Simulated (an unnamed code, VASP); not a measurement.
**One calculation of Rb4LiH4O4 (a cell with a defect), two programs**

```
Rb H O Li
1.0
    -4.12050   -4.22857    0.00000
     4.12050   -4.22857    0.00000
    -2.01781    0.00000    5.38211
Rb H O Li
4 4 4 1
Direct
  0.10344 0.17362 0.15397
  0.91051 0.94772 0.57972
  0.47266 0.66618 0.33225
  0.42153 0.32897 0.71725
  0.70129 0.26400 0.07369
  0.00212 0.59364 0.09521
  0.38868 0.76700 0.90029
  0.57253 0.99671 0.10459
  0.79078 0.34459 0.95188
  0.07709 0.72173 0.03523
  0.55238 0.78773 0.82307
  0.55630 0.10798 0.26845
  0.83964 0.60091 0.84074
```

Alike in both runs: functional PBE; k mesh 2 × 2 × 2; occupations gaussian, width 0.02 eV; collinear spin.

The unnamed code relaxed the structure, and its values are those at the end. VASP's run is a single point on that final structure, the one shown.

```csv
,VASP,unnamed code
version,VASP 6.6.1,unnamed code
potentials or method,"VASP PAW PBE potentials, release 64 (Rb_sv, H, O, Li_sv)","scalar-relativistic, plane waves, PAW"
plane-wave cutoff (eV),520,420
valence electrons in the cell,67,67
```

```csv
,VASP,unnamed code,unnamed code less VASP
rms of the force components (eV/Å),0.052,0.005,-0.0461
net moment per atom (μB),0.06,0.06,0.000
```

Caveats: the k mesh is coarse (spacing up to 0.58 Å⁻¹), so the values aren't converged.

How long it took:

|  | unnamed code | VASP |
| --- | --- | --- |
| wall time | 235 s | not given |
| run on | 1 thread | 1 core |
| processor | Arm Neoverse V1 | AMD EPYC 9R45 (Zen 5) |
| launch command | `dft run input.yaml --threads 1 --pin off --max-ram 3072MiB --backend cpu --events-out ev --progress --plain --runs-dir out` | `mpirun -np 1 vasp_std > vasp.out` |

Each run was timed once on a shared host, so it is rough. The unnamed code's time covers its whole relaxation, of 26 steps. The unnamed code was a development build.
